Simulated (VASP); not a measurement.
# NaMgF3 (P4/mmm) in VASP: a series of runs, part 2 of 2

VASP 6.6.1. Earlier steps stand in the parts before.

### 3 Single point, PBEsol (strain +0.040 along x and y, +0.080 along z)

The input, INCAR:

```
  PREC = Accurate
  ENCUT = 520
  EDIFF = 1E-7
  ISMEAR = 0
  SIGMA = 0.05
  LREAL = F
  LASPH = T
  NELM = 60
  ALGO = Normal
  ISIF = 2
  LWAVE = F
  LCHARG = F
  GGA = PS
  NBANDS = 23
```

The input, KPOINTS:

```
Automatic mesh
0
Gamma
  6 6 6
```

The input, POSCAR:

```
NaMgF3
1.0
    4.1088725600      0.0000000000      0.0000000000
    0.0000000000      4.1088725600      0.0000000000
    0.0000000000      0.0000000000      4.2669061200
Na Mg F
1 1 3
Direct
    0.0000000000      0.0000000000      0.0000000000
    0.5000000000      0.5000000000      0.5000000000
    0.5000000000      0.5000000000      0.0000000000
    0.5000000000      0.0000000000      0.5000000000
    0.0000000000      0.5000000000      0.5000000000
```

Potentials or basis: VASP PAW PBE potentials, release 64 (Na_pv, Mg, F).

Started as:

```
> cat potpaw_PBE.64/Na_pv/POTCAR potpaw_PBE.64/Mg/POTCAR potpaw_PBE.64/F/POTCAR > POTCAR
> mpirun -np 1 vasp_std > vasp.out
```

OUTCAR:

```text
PREC = Accurate
   ENCUT = 520
   EDIFF = 1E-7
   ISMEAR = 0
   LREAL = F
   LASPH = T
   NELM = 60
   ISIF = 2
   GGA = PS

 ion  position               nearest neighbor table
   1  0.000  0.000  0.000-
   2  0.500  0.500  0.500-   4 2.05   5 2.05   4 2.05   5 2.05   3 2.13   3 2.13
   3  0.500  0.500  0.000-   2 2.13   2 2.13
   4  0.500  0.000  0.500-   2 2.05   2 2.05
   5  0.000  0.500  0.500-   2 2.05   2 2.05

  LATTYP: Found a simple tetragonal cell.
 ALAT       =     4.1088725600
 C/A-ratio  =     1.0384615385

  Lattice vectors:

 A1 = (   4.1088725600,   0.0000000000,   0.0000000000)
 A2 = (   0.0000000000,   4.1088725600,   0.0000000000)
 A3 = (   0.0000000000,   0.0000000000,   4.2669061200)

Analysis of symmetry for initial positions (statically):
=====================================================================
 Subroutine PRICEL returns:
 Original cell was already a primitive cell.

[... 173 lines left out ...]

  energy without entropy =      -24.57061313  energy(sigma->0) =      -24.57061313

 E-fermi :  -2.1121     XC(G=0):  -8.6123

 val. band max:       -2.4342728715   @ k =   0.5000   0.5000   0.5000
 cond. band min:       2.7235035844   @ k =   0.0000   0.0000   0.0000
 fundamental gap:      5.1577764559
 Fermi energy:        -2.1120889019

 k-point     1 :       0.0000    0.0000    0.0000
  band No.  band energies     occupation
      1     -22.8880      2.00000
      2     -22.8854      2.00000
      3     -22.8854      2.00000
      4     -22.1935      2.00000
      5     -21.6890      2.00000
      6     -21.5749      2.00000
[... 613 lines left out ...]
     22      12.9271      0.00000
     23      13.2379      0.00000

 [... further k-points ...]

------------------------ aborting loop because EDIFF is reached ----------------------------------------

  FORCE on cell =-STRESS in cart. coord.  units (eV):
  Direction    XX          YY          ZZ          XY          YZ          ZX
  --------------------------------------------------------------------------------------
  -------------------------------------------------------------------------------------
  Total       -4.0955967     -4.0955967     -4.8126315      0.0000000     -0.0000000      0.0000000
  in kB      -91.0897124    -91.0897124   -107.0372056      0.0000000     -0.0000000      0.0000000
  external PRESSURE =     -96.4055435 kB  Pullay stress =       0.0000000 kB

 VOLUME and BASIS-vectors are now :
 -----------------------------------------------------------------------------
  energy-cutoff  :      520.00
  volume of cell :       72.04
      direct lattice vectors                 reciprocal lattice vectors
     4.108872560  0.000000000  0.000000000     0.243375764  0.000000000  0.000000000
     0.000000000  4.108872560  0.000000000     0.000000000  0.243375764  0.000000000
     0.000000000  0.000000000  4.266906120     0.000000000  0.000000000  0.234361847

 POSITION                                       TOTAL-FORCE (eV/Angst)
 -----------------------------------------------------------------------------------
      0.00000      0.00000      0.00000         0.000000      0.000000      0.000000
      2.05444      2.05444      2.13345         0.000000      0.000000      0.000000
      2.05444      2.05444      0.00000         0.000000      0.000000      0.000000
      2.05444      0.00000      2.13345         0.000000      0.000000      0.000000
      0.00000      2.05444      2.13345         0.000000      0.000000      0.000000
 -----------------------------------------------------------------------------------
    total drift:                                0.000000     -0.000000     -0.000000

  FREE ENERGIE OF THE ION-ELECTRON SYSTEM (eV)
  ---------------------------------------------------
  free  energy   TOTEN  =       -24.5706131284 eV

  energy  without entropy=      -24.5706131284  energy(sigma->0) =      -24.57061313
```

OSZICAR:

```text
N       E                     dE             d eps       ncg     rms          rms(c)
DAV:   1     0.268012012285E+03    0.26801E+03   -0.15528E+04  1871   0.134E+03
DAV:   2    -0.503996120959E+01   -0.27305E+03   -0.25440E+03  2192   0.379E+02
DAV:   3    -0.262506189118E+02   -0.21211E+02   -0.21095E+02  2232   0.105E+02
DAV:   4    -0.265880428044E+02   -0.33742E+00   -0.33734E+00  2022   0.147E+01
DAV:   5    -0.265942744653E+02   -0.62317E-02   -0.62312E-02  2162   0.191E+00    0.802E+00
DAV:   6    -0.246399443170E+02    0.19543E+01   -0.66301E+00  2190   0.169E+01    0.292E+00
DAV:   7    -0.245913868901E+02    0.48557E-01   -0.68859E-02  1896   0.332E+00    0.170E+00
DAV:   8    -0.245699654855E+02    0.21421E-01   -0.62287E-02  2257   0.649E+00    0.247E-01
DAV:   9    -0.245706340251E+02   -0.66854E-03   -0.82858E-03  2184   0.707E-01    0.124E-01
DAV:  10    -0.245706209366E+02    0.13088E-04   -0.11106E-03  1931   0.269E-01    0.170E-02
DAV:  11    -0.245706124070E+02    0.85296E-05   -0.54682E-05  2246   0.105E-01    0.701E-03
DAV:  12    -0.245706136391E+02   -0.12321E-05   -0.53289E-06  2001   0.215E-02    0.572E-03
DAV:  13    -0.245706132745E+02    0.36453E-06   -0.23061E-06  2148   0.119E-02    0.242E-03
DAV:  14    -0.245706131287E+02    0.14581E-06   -0.52152E-07  1987   0.542E-03    0.287E-04
DAV:  15    -0.245706131284E+02    0.36289E-09   -0.95961E-09  1144   0.994E-04
   1 F= -.24570613E+02 E0= -.24570613E+02  d E =-.407267E-21
```

Wall time 24 s (1 thread of Intel Xeon 6975P-C (Granite Rapids), shared host); peak memory 0.2 GiB.

Results:

```
Free energy            : -24.5706 eV
Pressure               : -9.6 GPa
Band gap on the k mesh : 5.16 eV (least direct gap 5.55 eV)
```

Caveat: the cell differs from its parent crystal (strain +0.040 along x and y, +0.080 along z); the cell stands under tension; the PAW data sets were made with another functional, which shifts forces and pressure a little. A k mesh can miss the band edges.

### 4 Single point, PBEsol (strain +0.080 along x and y, +0.040 along z)

The input, INCAR:

```
ALGO = Normal
EDIFF = 1E-6
ENCUT = 520
GGA = PS
ISIF = 2
ISMEAR = 0
LASPH = T
LCHARG = F
LREAL = F
LWAVE = F
NBANDS = 23
NELM = 100
PREC = Accurate
SIGMA = 0.05
```

The input, KPOINTS:

```
k-points
0
Gamma
  6 6 6
```

Changes to POSCAR since step 3:

```diff
@@ -2,5 +2,5 @@
 1.0
-    4.1088725600      0.0000000000      0.0000000000
-    0.0000000000      4.1088725600      0.0000000000
-    0.0000000000      0.0000000000      4.2669061200
+    4.2669061200      0.0000000000      0.0000000000
+    0.0000000000      4.2669061200      0.0000000000
+    0.0000000000      0.0000000000      4.1088725600
 Na Mg F
```

Started as:

```
> cat potpaw_PBE.64/Na_pv/POTCAR potpaw_PBE.64/Mg/POTCAR potpaw_PBE.64/F/POTCAR > POTCAR
> mpirun -np 1 vasp_std > vasp.out
```

It took 21 s on 1 thread of Intel Xeon 6975P-C (Granite Rapids), shared host; peak memory 0.21 GiB.

Results (log left out):

```yaml
Free_energy: -24.3988 eV
Pressure: -10.6 GPa
Band_gap_on_the_k_mesh: 5.02 eV (least direct gap 5.40 eV)
```

Stress tensor (GPa, compression positive):
```
-11.11   0.00   0.00
  0.00 -11.11   0.00
  0.00   0.00  -9.54
```

Levels at points of the mesh, in eV from the valence-band top:
```tsv
k point	band 12	band 13	band 14	band 15	band 16	band 17	band 18	band 19
(0.00, 0.00, 0.00)	-0.42	-0.38	-0.37	-0.37	5.02	11.00	12.59	12.61
(0.50, 0.00, 0.00)	-0.68	-0.62	-0.44	-0.39	7.68	7.90	12.85	13.17
(0.50, 0.50, 0.00)	-0.95	-0.67	-0.67	-0.01	9.12	9.68	9.68	10.71
(0.00, 0.00, 0.50)	-0.88	-0.58	-0.40	-0.40	7.92	7.93	12.77	13.29
(0.50, 0.00, 0.50)	-0.86	-0.86	-0.72	-0.01	9.27	9.72	9.88	10.76
(0.50, 0.50, 0.50)	-0.94	0.00	0.00	0.00	9.32	11.19	11.19	11.36
```

Caveat: the cell differs from its parent crystal (strain +0.080 along x and y, +0.040 along z); the cell stands under tension; the PAW data sets were made with another functional, which shifts forces and pressure a little. A k mesh can miss the band edges.

### 5 Summary

```csv
cell,gap on the mesh (eV),pressure (GPa)
"a = 4.109, b = 4.109, c = 3.951 Å, 5 atoms",5.48,-6.8
"a = 4.109, b = 4.109, c = 4.267 Å, 5 atoms",5.16,-9.6
"a = 4.267, b = 4.267, c = 4.109 Å, 5 atoms",5.02,-10.6
```

Alike in all rows: task single point; level PBEsol; potentials or basis VASP PAW PBE potentials, release 64 (Na_pv, Mg, F); no spin polarisation; k mesh 6 × 6 × 6; cutoff (eV) 520; smearing gaussian 0.05 eV.

Caveats: the cell stands under tension; the PAW data sets were made with another functional, which shifts forces and pressure a little.

Total energies depend on the potentials used, so only differences within one code and one set of settings carry meaning.
